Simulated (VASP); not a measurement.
# CaPd (Pm-3m) in VASP: further runs

The runs below take CaPd through single point, with r2SCAN.

All numbers are computed with VASP 6.6.1; they aren't measurements. Logs are shortened: lines on timing, memory, paths and dates and some standing lists are left out, and cuts for length are marked.

**1. The crystal as given**

Symmetry: Pm-3m, No. 221, cubic system. Conventional cell: a = 3.506 Å, b = 3.506 Å, c = 3.506 Å, α = 90.00°, β = 90.00°, γ = 90.00°. Around Ca (site symmetry m-3m) lie 8 Pd at 3.04 Å. Around Pd (site symmetry m-3m) lie 8 Ca at 3.04 Å.

The cell comes from a database or a generator and needn't be the stable form of this composition.

**2. Single point, r2SCAN**

Input file POSCAR:

```
CaPd
1.0
    3.5056854800      0.0000000000      0.0000000000
    0.0000000000      3.5056854800      0.0000000000
    0.0000000000      0.0000000000      3.5056854800
Ca Pd
1 1
Direct
    0.0000000000      0.0000000000      0.0000000000
    0.5000000000      0.5000000000      0.5000000000
```

Input file INCAR.step1:

```
SYSTEM = CaPd
PREC = Accurate ; ENCUT = 520
ISMEAR = 0 ; SIGMA = 0.1
LREAL = .False. ; LASPH = .True.
NELM = 100 ; NBANDS = 17
GGA = PE ; ALGO = Normal
EDIFF = 1E-4 ; LWAVE = .True.
LCHARG = .False.
```

Input file INCAR.step2:

```
SYSTEM = CaPd
PREC = Accurate ; ENCUT = 520
EDIFF = 1E-7 ; ISMEAR = 0
SIGMA = 0.1 ; LREAL = .False.
LASPH = .True. ; NELM = 100
ALGO = Normal ; ISIF = 2
LWAVE = .False. ; LCHARG = .False.
METAGGA = R2SCAN ; LMIXTAU = .True.
NBANDS = 17 ; ISTART = 1
```

Input file KPOINTS:

```
regular mesh
0
Gamma
  6 6 6
  0 0 0
```

Potentials or basis: VASP PAW PBE potentials, release 64 (Ca_sv, Pd).

Command:

```console
$ cat potpaw_PBE.64/Ca_sv/POTCAR potpaw_PBE.64/Pd/POTCAR > POTCAR
$ cp INCAR.step1 INCAR
$ mpirun -np 1 vasp_std > vasp.out
$ cp INCAR.step2 INCAR
$ mpirun -np 1 vasp_std > vasp.out
```

OUTCAR:

```text
SYSTEM = CaPd
   PREC = Accurate
   ENCUT = 520
   EDIFF = 1E-7
   ISMEAR = 0
   LREAL = .False.
   LASPH = .True.
   NELM = 100
   ISIF = 2
   METAGGA = R2SCAN
   ISTART = 1

 ion  position               nearest neighbor table
   1  0.000  0.000  0.000-   2 3.04   2 3.04   2 3.04   2 3.04   2 3.04   2 3.04   2 3.04   2 3.04

   2  0.500  0.500  0.500-   1 3.04   1 3.04   1 3.04   1 3.04   1 3.04   1 3.04   1 3.04   1 3.04

  LATTYP: Found a simple cubic cell.
 ALAT       =     3.5056854800

  Lattice vectors:

 A1 = (   3.5056854800,   0.0000000000,   0.0000000000)
 A2 = (   0.0000000000,   3.5056854800,   0.0000000000)
 A3 = (   0.0000000000,   0.0000000000,   3.5056854800)

Analysis of symmetry for initial positions (statically):
=====================================================================
 Subroutine PRICEL returns:
 Original cell was already a primitive cell.

 Routine SETGRP: Setting up the symmetry group for a
 simple cubic supercell.

 Subroutine GETGRP returns: Found 48 space group operations
 (whereof 48 operations were pure point group operations)
 out of a pool of 48 trial point group operations.

The static configuration has the point symmetry O_h .

Analysis of symmetry for dynamics (positions and initial velocities):
=====================================================================
 Subroutine PRICEL returns:
 Original cell was already a primitive cell.

 Routine SETGRP: Setting up the symmetry group for a
 simple cubic supercell.

 Subroutine GETGRP returns: Found 48 space group operations
 (whereof 48 operations were pure point group operations)
 out of a pool of 48 trial point group operations.

The dynamic configuration has the point symmetry O_h .

 Subroutine INISYM returns: Found 48 space group operations
 (whereof 48 operations are pure point group operations),
 and found     1 'primitive' translations

----------------------------------------------------------------------------------------

                                     Primitive cell

  volume of cell :      43.0843

  direct lattice vectors                    reciprocal lattice vectors
     3.505685480  0.000000000  0.000000000     0.285250918  0.000000000  0.000000000
     0.000000000  3.505685480  0.000000000     0.000000000  0.285250918  0.000000000
     0.000000000  0.000000000  3.505685480     0.000000000  0.000000000  0.285250918

  length of vectors
     3.505685480  3.505685480  3.505685480     0.285250918  0.285250918  0.285250918

  position of ions in fractional coordinates (direct lattice)
     0.000000000  0.000000000  0.000000000
     0.500000000  0.500000000  0.500000000

  ion indices of the primitive-cell ions
   primitive index   ion index
                 1           1
                 2           2

----------------------------------------------------------------------------------------

 KPOINTS: regular mesh

Automatic generation of k-mesh.
 Grid dimensions read from file:
 generate k-points for:    6    6    6

 Generating k-lattice:

  Cartesian coordinates                     Fractional coordinates (reciprocal lattice)
     0.047541820  0.000000000  0.000000000     0.166666667  0.000000000  0.000000000
     0.000000000  0.047541820  0.000000000     0.000000000  0.166666667  0.000000000
     0.000000000  0.000000000  0.047541820     0.000000000  0.000000000  0.166666667

  Length of vectors
     0.047541820  0.047541820  0.047541820

  Shift w.r.t. Gamma in fractional coordinates (k-lattice)
     0.000000000  0.000000000  0.000000000

 Subroutine IBZKPT returns following result:
 ===========================================

 Found     20 irreducible k-points:

 Following reciprocal coordinates:
            Coordinates               Weight
  0.000000  0.000000  0.000000      1.000000
  0.166667  0.000000  0.000000      6.000000
  0.333333  0.000000  0.000000      6.000000
  0.500000  0.000000  0.000000      3.000000
  0.166667  0.166667  0.000000     12.000000
  0.333333  0.166667  0.000000     24.000000
[... 12 lines left out ...]
  0.500000  0.500000  0.333333      6.000000
  0.500000  0.500000  0.500000      1.000000
   k-points           NKPTS =     20   k-points in BZ     NKDIM =     20   number of bands    NBANDS=     17
   number of dos      NEDOS =    301   number of ions     NIONS =      2
   total plane-waves  NPLWV =  21952
   dimension x,y,z NGX =    28 NGY =   28 NGZ =   28
   dimension x,y,z NGXF=    56 NGYF=   56 NGZF=   56
   ions per type =               1   1
   NGX,Y,Z   is equivalent  to a cutoff of  13.28, 13.28, 13.28 a.u.
   NGXF,Y,Z  is equivalent  to a cutoff of  26.56, 26.56, 26.56 a.u.
 SYSTEM =  CaPd
   PREC   = accura    normal or accurate (medium, high low for compatibility)
   ISTART =      1    job   : 0-new  1-cont  2-samecut
   ICHARG =      0    charge: 1-file 2-atom 10-const
   ISPIN  =      1    spin polarized calculation?
   LNONCOLLINEAR =      F non collinear calculations
   LSORBIT =      F    spin-orbit coupling
   LASPH  =      T    aspherical Exc in radial PAW
   ENCUT  =  520.0 eV  38.22 Ry    6.18 a.u.   6.52  6.52  6.52*2*pi/ulx,y,z
   NELM   =    100;   NELMIN=  2; NELMDL=  0     # of ELM steps
   EDIFF  = 0.1E-06   stopping-criterion for ELM
   LREAL  =      F    real-space projection
   EDIFFG = 0.1E-05   stopping-criterion for IOM
   NSW    =      0    number of steps for IOM
   IBRION =     -1    ionic relax: 0-MD 1-quasi-New 2-CG
   NFREE  =      0    steps in history (QN), initial steepest desc. (CG)
   ISIF   =      2    stress and relaxation
   ISYM   =      2    0-nonsym 1-usesym 2-fastsym
   POTIM  = 0.5000    time-step for ionic-motion
   TEBEG  =    0.0;   TEEND  =   0.0 temperature during run
   PSTRESS=    0.0 pullay stress
   NELECT =      20.0000    total number of electrons
   NUPDOWN=      -1.0000    fix difference up-down
   EMIN   =  10.00;   EMAX   =-10.00  energy-range for DOS
   EFERMI =   0.00;   METHOD = LEGACY
   ISMEAR =     0;   SIGMA  =   0.10  broadening in eV -4-tet -1-fermi 0-gaus
   EFERMI_NEDOS =   21; number of points for ismear=-14 and -15
   IALGO  =     38    algorithm
   IMIX   =      4    mixing-type and parameters
     AMIX     =   0.40;   BMIX     =  1.00
     AMIX_MAG =   1.60;   BMIX_MAG =  1.00
  volume/ion in A,a.u.               =      21.54       145.37
  Fermi-wavevector in a.u.,A,eV,Ry     =   1.267589  2.395396 21.861603  1.606782
  Thomas-Fermi vector in A             =   2.400729
   LORBIT       =      0    0 simple, 1 ext, 2 COOP (PROOUT), +10 PAW based schemes
   METAGGA = R2SCAN    functional components
   LHFCALC =     F    Hartree Fock is set to
   AEXX    =    0.0000 exact exchange contribution
   IVDW    =     0    specifies the selected vdW correction
   LEPSILON=     F    determine dielectric tensor
   LRPA    =     F    only Hartree local field effects (RPA)
 non-spin polarized calculation
 Gauss-broadening in eV      SIGMA  =   0.10
  energy-cutoff  :      520.00
  volume of cell :       43.08
 maximum number of plane-waves:      1189
 NGX is ok and might be reduce to    28
   NGX = 13   NGY = 13   NGZ = 13

 number of electron      19.9999995 magnetization

 Free energy of the ion-electron system (eV)
  ---------------------------------------------------
  ext. energy  EPLUGINS =         0.00000000
  ---------------------------------------------------
  free energy    TOTEN  =       -31.26401383 eV

  energy without entropy =      -31.25475693  energy(sigma->0) =      -31.25938538

 E-fermi :   5.2149     XC(G=0): -11.1558

 val. band max:        5.2065198218   @ k =   0.5000   0.3333   0.3333
 cond. band min:       5.6866314792   @ k =   0.5000   0.5000   0.0000
 fundamental gap:      0.4801116573
 Fermi energy:         5.2149269081

 k-point     1 :       0.0000    0.0000    0.0000
  band No.  band energies     occupation
      1     -36.9159      2.00000
      2     -16.9768      2.00000
      3     -16.9768      2.00000
      4     -16.9768      2.00000
      5       0.0202      2.00000
      6       1.9263      2.00000
[... 9 lines left out ...]
     16      13.2911      0.00000
     17      13.2911      0.00000

 k-point     2 :       0.1667    0.0000    0.0000
  band No.  band energies     occupation
      1     -36.9107      2.00000
      2     -17.0412      2.00000
      3     -16.9725      2.00000
      4     -16.9725      2.00000
      5       0.4507      2.00000
      6       2.0261      2.00000
[... 9 lines left out ...]
     16      12.2257      0.00000
     17      14.7441      0.00000

 k-point     3 :       0.3333    0.0000    0.0000
  band No.  band energies     occupation
      1     -36.9003      2.00000
      2     -17.1676      2.00000
      3     -16.9641      2.00000
      4     -16.9641      2.00000
      5       1.4851      2.00000
      6       2.2428      2.00000
[... 9 lines left out ...]
     16      11.9014      0.00000
     17      17.1752      0.00000

 k-point     4 :       0.5000    0.0000    0.0000
  band No.  band energies     occupation
      1     -36.8950      2.00000
      2     -17.2295      2.00000
      3     -16.9598      2.00000
      4     -16.9598      2.00000
      5       2.0149      2.00000
      6       2.3614      2.00000
[... 9 lines left out ...]
     16      12.2827      0.00000
     17      18.5789      0.00000
[... 263 lines left out ...]
      1     -36.8669      2.00000
      2     -17.1736      2.00000
      3     -17.1114      2.00000
      4     -17.1107      2.00000
      5       2.3495      2.00000
      6       2.5733      2.00000
[... 9 lines left out ...]
     16      12.6350      0.00000
     17      12.8400      0.00000

 k-point    19 :       0.5000    0.5000    0.3333
  band No.  band energies     occupation
      1     -36.8621      2.00000
      2     -17.1666      2.00000
      3     -17.1666      2.00000
      4     -17.1054      2.00000
      5       2.3480      2.00000
      6       2.5524      2.00000
[... 9 lines left out ...]
     16      12.8331      0.00000
     17      12.8331      0.00000

 k-point    20 :       0.5000    0.5000    0.5000
  band No.  band energies     occupation
      1     -36.8573      2.00000
      2     -17.1612      2.00000
      3     -17.1612      2.00000
      4     -17.1612      2.00000
      5       2.4820      2.00000
      6       2.4820      2.00000
[... 9 lines left out ...]
     16      13.8508      0.00000
     17      13.8508      0.00000

------------------------ aborting loop because EDIFF is reached ----------------------------------------

  FORCE on cell =-STRESS in cart. coord.  units (eV):
  Direction    XX          YY          ZZ          XY          YZ          ZX
  --------------------------------------------------------------------------------------
  -------------------------------------------------------------------------------------
  Total        0.2054974      0.2054974      0.2054974      0.0000000      0.0000000     -0.0000000
  in kB        7.6418429      7.6418429      7.6418429      0.0000000      0.0000000     -0.0000000
  external PRESSURE =       7.6418429 kB  Pullay stress =       0.0000000 kB

 VOLUME and BASIS-vectors are now :
 -----------------------------------------------------------------------------
  energy-cutoff  :      520.00
  volume of cell :       43.08
      direct lattice vectors                 reciprocal lattice vectors
     3.505685480  0.000000000  0.000000000     0.285250918  0.000000000  0.000000000
     0.000000000  3.505685480  0.000000000     0.000000000  0.285250918  0.000000000
     0.000000000  0.000000000  3.505685480     0.000000000  0.000000000  0.285250918

 POSITION                                       TOTAL-FORCE (eV/Angst)
 -----------------------------------------------------------------------------------
      0.00000      0.00000      0.00000         0.000000      0.000000      0.000000
      1.75284      1.75284      1.75284         0.000000      0.000000      0.000000
 -----------------------------------------------------------------------------------
    total drift:                                0.000000      0.000000      0.000000

  FREE ENERGIE OF THE ION-ELECTRON SYSTEM (eV)
  ---------------------------------------------------
  free  energy   TOTEN  =       -31.2640138296 eV

  energy  without entropy=      -31.2547569328  energy(sigma->0) =      -31.25938538
```

It took 29 s on 1 thread of Intel Xeon 6975P-C (Granite Rapids), shared host; peak memory 0.16 GiB.

Results:

- Free energy: -31.2640 eV
- Pressure: 0.8 GPa
- Band gap on the k mesh: none (metal or under the smearing width)

Levels at points of the mesh, in eV from the Fermi level:
```
           k point  band 6  band 7  band 8  band 9  band 10  band 11  band 12  band 13  band 14  band 15
(0.00, 0.00, 0.00)   -3.29   -3.29   -1.89   -1.89    -1.89     3.51     3.51     6.31     6.31     6.31
(0.50, 0.00, 0.00)   -2.85   -2.16   -2.16   -1.75    -1.34    -0.15     2.76     3.98     3.98     5.98
(0.50, 0.50, 0.00)   -3.28   -2.43   -2.43   -1.26     0.47     1.72     1.72     3.90     5.77     5.77
(0.50, 0.50, 0.50)   -2.73   -2.73   -1.23   -1.23     0.70     0.70     0.70     5.05     6.94     6.94
```

Caveat: the PAW data sets were made with another functional, which shifts forces and pressure a little.

**3. Single point, r2SCAN**

Input file POSCAR:

```
CaPd
1.0
    3.5036246552      0.0000000000      0.0000000000
    0.0000000000      3.5036246552      0.0000000000
    0.0000000000      0.0000000000      3.5036246552
Ca Pd
1 1
Direct
    0.0000000000      0.0000000000      0.0000000000
    0.5000000000      0.5000000000      0.5000000000
```

Input file INCAR.step1:

```
PREC     = Accurate       # precision mode
ENCUT    = 520            # plane-wave cutoff, eV
ISMEAR   = 0              # smearing method
SIGMA    = 0.1            # smearing width, eV
LREAL    = False          # projectors in reciprocal space
LASPH    = True           # aspherical terms in the spheres
NELM     = 100            # most SCF steps
NBANDS   = 17             # bands
GGA      = PE             # functional
ALGO     = Normal         # electronic algorithm
EDIFF    = 1E-4           # SCF threshold, eV
LWAVE    = True           # write WAVECAR
LCHARG   = False          # write CHGCAR
```

Input file INCAR.step2:

```
PREC     = Accurate       # precision mode
ENCUT    = 520            # plane-wave cutoff, eV
EDIFF    = 1E-7           # SCF threshold, eV
ISMEAR   = 0              # smearing method
SIGMA    = 0.1            # smearing width, eV
LREAL    = False          # projectors in reciprocal space
LASPH    = True           # aspherical terms in the spheres
NELM     = 100            # most SCF steps
ALGO     = Normal         # electronic algorithm
ISIF     = 2              # what is computed and relaxed
LWAVE    = False          # write WAVECAR
LCHARG   = True           # write CHGCAR
METAGGA  = R2SCAN         # meta-GGA
LMIXTAU  = True         
LELF     = True           # ELF
LVHAR    = True         
NBANDS   = 17             # bands
ISTART   = 1
```

Input file KPOINTS:

```
regular mesh
0
Gamma
  12 12 12
```

Potentials or basis: VASP PAW PBE potentials, release 64 (Ca_sv, Pd).

Command:

```console
$ cat potpaw_PBE.64/Ca_sv/POTCAR potpaw_PBE.64/Pd/POTCAR > POTCAR
$ cp INCAR.step1 INCAR
$ mpirun -np 1 vasp_std > vasp.out
$ cp INCAR.step2 INCAR
$ mpirun -np 1 vasp_std > vasp.out
```

Wall time 3.1 min (1 thread of Intel Xeon Platinum 8488C (Sapphire Rapids), shared host); peak memory 0.21 GiB.

Results (log left out):

| Property | Result |
| --- | --- |
| Free energy | -31.3020 eV |
| Pressure | 0.4 GPa |
| Band gap on the k mesh | none (metal or under the smearing width) |

Levels at points of the mesh, in eV from the Fermi level:
```tsv
k point	band 7	band 8	band 9	band 10	band 11	band 12	band 13	band 14
(0.00, 0.00, 0.00)	-3.52	-2.12	-2.12	-2.12	3.32	3.32	6.12	6.12
(0.50, 0.00, 0.00)	-2.39	-2.39	-1.98	-1.53	-0.36	2.58	3.78	3.78
(0.50, 0.50, 0.00)	-2.66	-2.66	-1.48	0.26	1.52	1.52	3.71	5.58
(0.50, 0.50, 0.50)	-2.96	-1.45	-1.45	0.50	0.50	0.50	4.85	6.75
```

Caveat: the PAW data sets were made with another functional, which shifts forces and pressure a little.
